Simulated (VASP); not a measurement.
# Gap, carriers and strain in CSO (Cm), part 11 of 11

Wanted: where the band edges of CSO lie, how heavy the carriers are and how strain moves the gap. The start is a computed cell from the Materials Project.

VASP 6.6.1, plane waves and PAW; the level of theory is named at each step.

So far. Step 24 (Bands of the strained cell): The path shows an indirect gap of 4.91 eV (valence top at Z, conduction bottom between Γ and Y). The least direct gap is 4.98 eV. Step 26 (Orbitals for bands with HSE06): At this level the gap is 4.95 eV on the k-mesh of the self-consistent run, which can miss the band edges.

## 27. Bands with HSE06

This step: HSE06; plane waves and PAW (C, S, O) (VASP 6.6.1).

A quarter of screened exact exchange corrects much of the semilocal gap error; its cost forces a coarser mesh.

INCAR reads:

```
SYSTEM = CSO
PREC = Accurate
ENCUT = 520
EDIFF = 1E-06
NELM = 100
ISMEAR = 0
SIGMA = 0.02
LREAL = .FALSE.
ALGO = Normal
LHFCALC = .TRUE.
AEXX = 0.25
GGA = PE
HFSCREEN = 0.2
LASPH = .TRUE.
NBANDS = 14
PRECFOCK = Fast
LORBIT = 11
LWAVE = .FALSE.
LCHARG = .FALSE.
KPAR = 4
ISIF = 2
```

POSCAR reads:

```
CSO
1.0
    2.6007160000     -3.6278610000      0.0000000000
    2.6007160000      3.6278610000      0.0000000000
   -0.9309900000      0.0000000000      4.1416230000
C S O
1 1 1
Direct
    0.5803402995      0.5803402995      0.2484106748
    0.3135718326      0.3135718326      0.9962053842
    0.7818988679      0.7818988679      0.4386629410
```

KPOINTS reads:

```
Automatic mesh
0
Gamma
4 4 4
0 0 0
```

KPOINTS_OPT reads:

```
Line mode
8
Line-mode
Reciprocal
  0.00000000   0.00000000   0.00000000 GAMMA
  0.37847676   0.37847676  -0.54599140 Y

  0.37847676   0.37847676  -0.54599140 Y
  0.43642187   0.43642187  -0.47724065 F

  0.43642187   0.43642187  -0.47724065 F
  0.32053166   0.32053166   0.38525784 H

  0.32053166   0.32053166   0.38525784 H
  0.00000000   0.00000000   0.50000000 Z

  0.00000000   0.00000000   0.50000000 Z
  0.50000000  -0.50000000   0.50000000 I

  0.50000000  -0.50000000   0.50000000 I
  0.56357813  -0.43642187   0.47724065 F1

  0.67946834  -0.32053166  -0.38525784 H1
  0.62152324  -0.37847676  -0.45400860 Y1

  0.62152324  -0.37847676  -0.45400860 Y1
  0.50000000  -0.50000000   0.00000000 X

  0.50000000  -0.50000000   0.00000000 X
  0.00000000   0.00000000   0.00000000 GAMMA

  0.00000000   0.00000000   0.00000000 GAMMA
  0.50000000   0.00000000  -0.50000000 N

  0.50000000   0.00000000   0.00000000 M
  0.00000000   0.00000000   0.00000000 GAMMA
```

Potentials, in the order of the species: C, S and O (PBE family, release 64).

The run starts from files that an earlier step left in the folder.

Started as:

```console
$ mpirun -np 4 vasp_std
```

The log of the run:

```text
[banner, memory and clock lines left out]
running    4 mpi-ranks, on    1 nodes
 distrk:  each k-point on    1 cores,    4 groups
 distr:  one band on    1 cores,    1 groups

 POSCAR found type information on POSCAR C S O
 POSCAR found :  3 types and       3 ions
 LDA part: xc-table for (Slater+PW92), standard interpolation
 found WAVECAR, reading the header
 POSCAR, INCAR and KPOINTS ok, starting setup
 FFT: planning ... GRIDC
 FFT: planning ... GRID_SOFT
 FFT: planning ... GRID
 reading WAVECAR
 the WAVECAR file was read successfully
 initial charge from wavefunction
 entering main loop
       N       E                     dE             d eps       ncg     rms          rms(c)
DAV:   1    -0.243335201824E+02   -0.24334E+02   -0.34221E-01   702   0.592E+00    0.203E+00
DAV:   2    -0.243270196831E+02    0.65005E-02   -0.28389E-02   768   0.148E+00    0.129E+00
DAV:   3    -0.243258613740E+02    0.11583E-02   -0.77565E-03   798   0.780E-01    0.734E-01
DAV:   4    -0.243257480662E+02    0.11331E-03   -0.10952E-03   828   0.267E-01    0.491E-01
DAV:   5    -0.243255797398E+02    0.16833E-03   -0.40010E-04   798   0.186E-01    0.283E-01
DAV:   6    -0.243255758918E+02    0.38480E-05   -0.64680E-05   786   0.662E-02    0.157E-01
DAV:   7    -0.243255664680E+02    0.94238E-05   -0.53854E-06   756   0.295E-02    0.911E-02
DAV:   8    -0.243255649567E+02    0.15113E-05   -0.35768E-06   738   0.160E-02    0.517E-02
DAV:   9    -0.243255643823E+02    0.57439E-06   -0.74075E-07   354   0.934E-03
   1 F= -.24325564E+02 E0= -.24325564E+02  d E =-.142132E-24
 Start KPOINTS_OPT (optional k-point list driver)
k-point batch [1-24\88]
       N       E                     dE             ncg
DAV:   1    -0.161862243550E+04   -0.12545E+05      672
DAV:   2    -0.403511591337E+04   -0.24165E+04      902
DAV:   3    -0.427472162645E+04   -0.23961E+03      798
DAV:   4    -0.427928069970E+04   -0.45591E+01      852
DAV:   5    -0.427933241959E+04   -0.51720E-01      924
DAV:   6    -0.427933338338E+04   -0.96379E-03      930
DAV:   7    -0.427933340764E+04   -0.24254E-04      918
DAV:   8    -0.427933340828E+04   -0.63837E-06      684
[...]
k-point batch [73-88\88]
       N       E                     dE             ncg
DAV:   1     0.103477448861E+04   -0.44064E+04      448
DAV:   2    -0.700662528568E+03   -0.17354E+04      608
DAV:   3    -0.877743507942E+03   -0.17708E+03      550
DAV:   4    -0.881404404033E+03   -0.36609E+01      568
DAV:   5    -0.881445316311E+03   -0.40912E-01      610
DAV:   6    -0.881446047225E+03   -0.73091E-03      610
DAV:   7    -0.881446064520E+03   -0.17295E-04      604
DAV:   8    -0.881446064964E+03   -0.44454E-06      476
```

Elapsed: 3.2 min, on 4 MPI ranks of Intel Xeon 6975P-C (Granite Rapids), shared host; peak memory 1.4 GiB; 11 min of CPU time.

Parts of OUTCAR (step 27):

```text
   k-points           NKPTS =     24   k-points in BZ     NKDIM =     64   number of bands    NBANDS=     14

   NELECT =      16.0000    total number of electrons

  exchange ACFDT corr.  =         0.00000000  see jH, gK, PRB 81, 115126

 E-fermi :  -3.4725

 k-point     1 :       0.0000    0.0000    0.0000
  band No.  band energies     occupation
    ...
      4      -8.3597      2.00000
      5      -8.2838      2.00000
      6      -8.0773      2.00000
      7      -3.7891      2.00000
      8      -3.6707      2.00000
      9       2.6920      0.00000
     10       2.7489      0.00000
     11       3.2381      0.00000
     12       6.4480      0.00000
     13       9.0597      0.00000
    ...

  Total       -1.1224655     -0.0282207     -0.9764697      0.0000000      0.0000000     -1.1992167
  in kB      -23.0112098     -0.5785404    -20.0182098      0.0000000      0.0000000    -24.5846549
  external PRESSURE =     -14.5359866 kB  Pullay stress =       0.0000000 kB

 POSITION                                       TOTAL-FORCE (eV/Angst)
 -----------------------------------------------------------------------------------
      2.78733      0.00000      1.02882         0.628440      0.000000      0.562703
      0.70357      0.00000      4.12591         0.372284      0.000000      0.338856
      3.65860      0.00000      1.81678        -1.000724      0.000000     -0.901559
 -----------------------------------------------------------------------------------
    total drift:                               -0.000762      0.000000     -0.000026

  FREE ENERGIE OF THE ION-ELECTRON SYSTEM (eV)
  ---------------------------------------------------
  free  energy   TOTEN  =       -24.3255643823 eV

  energy  without entropy=      -24.3255643823  energy(sigma->0) =      -24.32556438

[... 7 parts as in an earlier step ...]

[... 9 further parts left out ...]
```

The k-mesh is coarse for exact exchange; levels may shift by about 0.1 eV on a finer one.

This step gave:

| Item | Value |
| --- | --- |
| SCF cycles | 9 |
| free energy (TOTEN) | -24.33 eV |
| Fermi energy | -3.473 eV |
| pressure | -1.454 GPa |
| least gap on mesh and path | 6.243 eV |
| least direct gap on mesh and path | 6.320 eV |
| conduction bottom at k | 0.1081, 0.1081, -0.1560 |
| least direct gap at k | 0.05407, 0.05407, -0.07800 |

Electronic bands along the path, in eV, zero at the valence-band top; v1 is the highest filled band, c1 the lowest empty one:

```csv
point,v4,v3,v2,v1,c1,c2,c3,c4
Γ,-4.67,-4.46,-0.18,-0.06,6.30,6.36,6.85,10.06
0.57 of the way,-4.82,-4.59,-0.22,-0.10,6.50,6.57,8.69,9.89
Y,-4.97,-4.70,-0.35,-0.31,6.73,6.91,8.90,10.42
0.57 of the way,-4.97,-4.83,-0.43,-0.42,6.90,7.08,9.14,10.41
F,-4.98,-4.88,-0.48,-0.47,7.01,7.18,9.30,10.40
0.57 of the way,-4.87,-4.65,-0.29,-0.12,6.39,6.80,9.06,10.39
H,-4.95,-4.57,-0.21,-0.14,6.50,6.65,8.66,10.47
0.43 of the way,-4.82,-4.74,-0.16,-0.08,6.49,6.76,8.99,10.12
Z,-4.76,-4.73,-0.51,-0.01,6.62,7.10,9.33,10.03
0.43 of the way,-4.83,-4.80,-0.51,-0.19,6.80,7.20,9.72,9.85
I,-4.99,-4.88,-0.54,-0.49,7.07,7.25,9.37,10.35
0.57 of the way,-4.99,-4.88,-0.52,-0.48,7.05,7.23,9.35,10.37
F1,-4.98,-4.88,-0.48,-0.47,7.01,7.18,9.30,10.40
jump to H1,-4.95,-4.57,-0.21,-0.14,6.50,6.65,8.66,10.47
0.43 of the way,-4.96,-4.60,-0.27,-0.21,6.57,6.74,8.72,10.44
Y1,-4.97,-4.70,-0.35,-0.31,6.73,6.91,8.90,10.42
0.43 of the way,-4.91,-4.56,-0.29,-0.28,6.59,6.64,8.81,10.70
X,-4.71,-4.50,-0.23,-0.19,6.28,6.63,8.56,10.51
0.43 of the way,-4.70,-4.48,-0.20,-0.17,6.31,6.44,8.22,9.94
Γ,-4.67,-4.46,-0.18,-0.06,6.30,6.36,6.85,10.06
0.43 of the way,-4.77,-4.47,-0.20,-0.10,6.31,6.41,7.98,9.82
N,-4.83,-4.58,-0.18,-0.06,6.37,6.70,8.62,9.90
jump to M,-4.83,-4.70,-0.42,0.00,6.52,6.90,9.28,10.24
0.43 of the way,-4.76,-4.66,-0.29,-0.06,6.43,6.65,8.05,10.14
Γ,-4.67,-4.46,-0.18,-0.06,6.30,6.36,6.85,10.06
```

Of the projections kept (C, S, O), the largest for each band there; the rest of the weight can lie on other orbitals:

| point | v4 | v3 | v2 | v1 | c1 | c2 | c3 | c4 |
| --- | --- | --- | --- | --- | --- | --- | --- | --- |
| Γ | O 0.67 | S 0.51 | S 0.74 | S 0.72 | C 0.44 | C 0.48 | S 0.67 | S 0.48 |
| Y | O 0.63 | S 0.53 | S 0.68 | S 0.66 | C 0.53 | C 0.55 | S 0.48 | S 0.40 |
| F | O 0.63 | S 0.42 | S 0.67 | S 0.68 | C 0.49 | C 0.50 | S 0.48 | C 0.61 |
| H | O 0.63 | S 0.51 | S 0.67 | S 0.65 | C 0.57 | C 0.60 | S 0.48 | S 0.53 |
| Z | O 0.42 | O 0.66 | S 0.68 | S 0.72 | C 0.49 | C 0.48 | S 0.59 | S 0.42 |
| I | O 0.63 | O 0.39 | S 0.68 | S 0.68 | C 0.49 | C 0.48 | S 0.48 | C 0.69 |

The electronic bands as a text plot (rows in eV, shown from -7.3 to 9.7 only; labels by their first letter):

```
    9.3 |        +++++++     ++++++ ++++                    +
    8.6 |    ++++       +++++           +++++++++       ++++ +
    7.9 |  ++                                    +     +      +
    7.2 | +     +++++++       ++++++++++ +        ++ ++     +  ++
    6.5 |++++++++     ++++++++++++++    +++++++++++++++++++++++++
    5.8 |
    5.1 |
    4.4 |
    3.7 |
    3.0 |
    2.2 |
    1.5 |
    0.8 |
    0.1 |*******      **************    *    ********************
   -0.6 |     **********      ********** ****               **
   -1.3 |
   -2.0 |
   -2.7 |
   -3.4 |
   -4.1 |***                                   *********        *
   -4.9 |********************************************************
   -5.6 |                       ****
   -6.3 |
   -7.0 |********************************************************
         Γ      Y F        H    Z      F|Y    X     Γ     N|M   Γ
```

Force by atom:

| atom | x (eV/Å) | y (eV/Å) | z (eV/Å) | size |
| --- | --- | --- | --- | --- |
| C1 | 0.63 | 0.00 | 0.56 | 0.84 |
| S2 | 0.37 | 0.00 | 0.34 | 0.50 |
| O3 | -1.00 | 0.00 | -0.90 | 1.35 |

At this level the gap is 6.24 eV. The largest force, 1.35 eV/Å, shows that the atoms would still move at this level, mesh and basis.

## 28. Summary of results

* gap, PBEsol: 4.90 eV
* gap with spin-orbit coupling: 4.91 eV
* gap, HSE06 without spin-orbit coupling: 6.24 eV
* electron masses, over the table's valid entries, with spin-orbit coupling: 1.1 to 17 electron masses
* hole masses, over the table's valid entries, with spin-orbit coupling: 4.2 to 28 electron masses
* mean electronic dielectric constant: 2.16

In words: In this Cm structure the PBEsol gap is 4.90 eV and indirect; the smallest direct gap is 4.98 eV. Spin-orbit coupling changes the gap by +2 meV on the same mesh. HSE06, on a coarser mesh, gives 6.24 eV, 1.34 eV more. Along x, y and z spin-orbit coupling splits an edge linearly in k, so no single mass describes it there; the table's values are means over the split pair. For the other bands and directions, the masses of the two step lengths differ by up to 23 %; the spread may come from bands that bend away from a parabola or from noise in the tiny energy differences of the short step. An edge lies off the Cartesian axes of reciprocal space, where x, y and z need not be principal axes, so masses along them can mix longitudinal and transverse values. Stretching all axes by 0.5 % moves the gap by +20 meV. Where a small direct gap sets a mass, a semilocal functional that makes the gap too small makes the mass too light; phonons, excitons and temperature are left out.

[Lines on the potential files, build, host, timing and source positions are cut from VASP's logs without a mark.]

[Logs are printed without paths, hosts, clocks, repeated set-up lines and the standing remarks that a program may print on its own settings, such as how far it seeks lower states.]

[Hosts, paths, dates, database ids (printed as entryN), source tags and the programs' standing remarks are cut or masked in the printed files.]

[In band tables of VASP the shares of atoms and orbitals are scaled to a sum of 1 inside the atoms' spheres.]

[Gaps and slopes under strain along one axis are those of the sampled path and mesh points; where strain splits equal valleys, another of them can be the edge.]
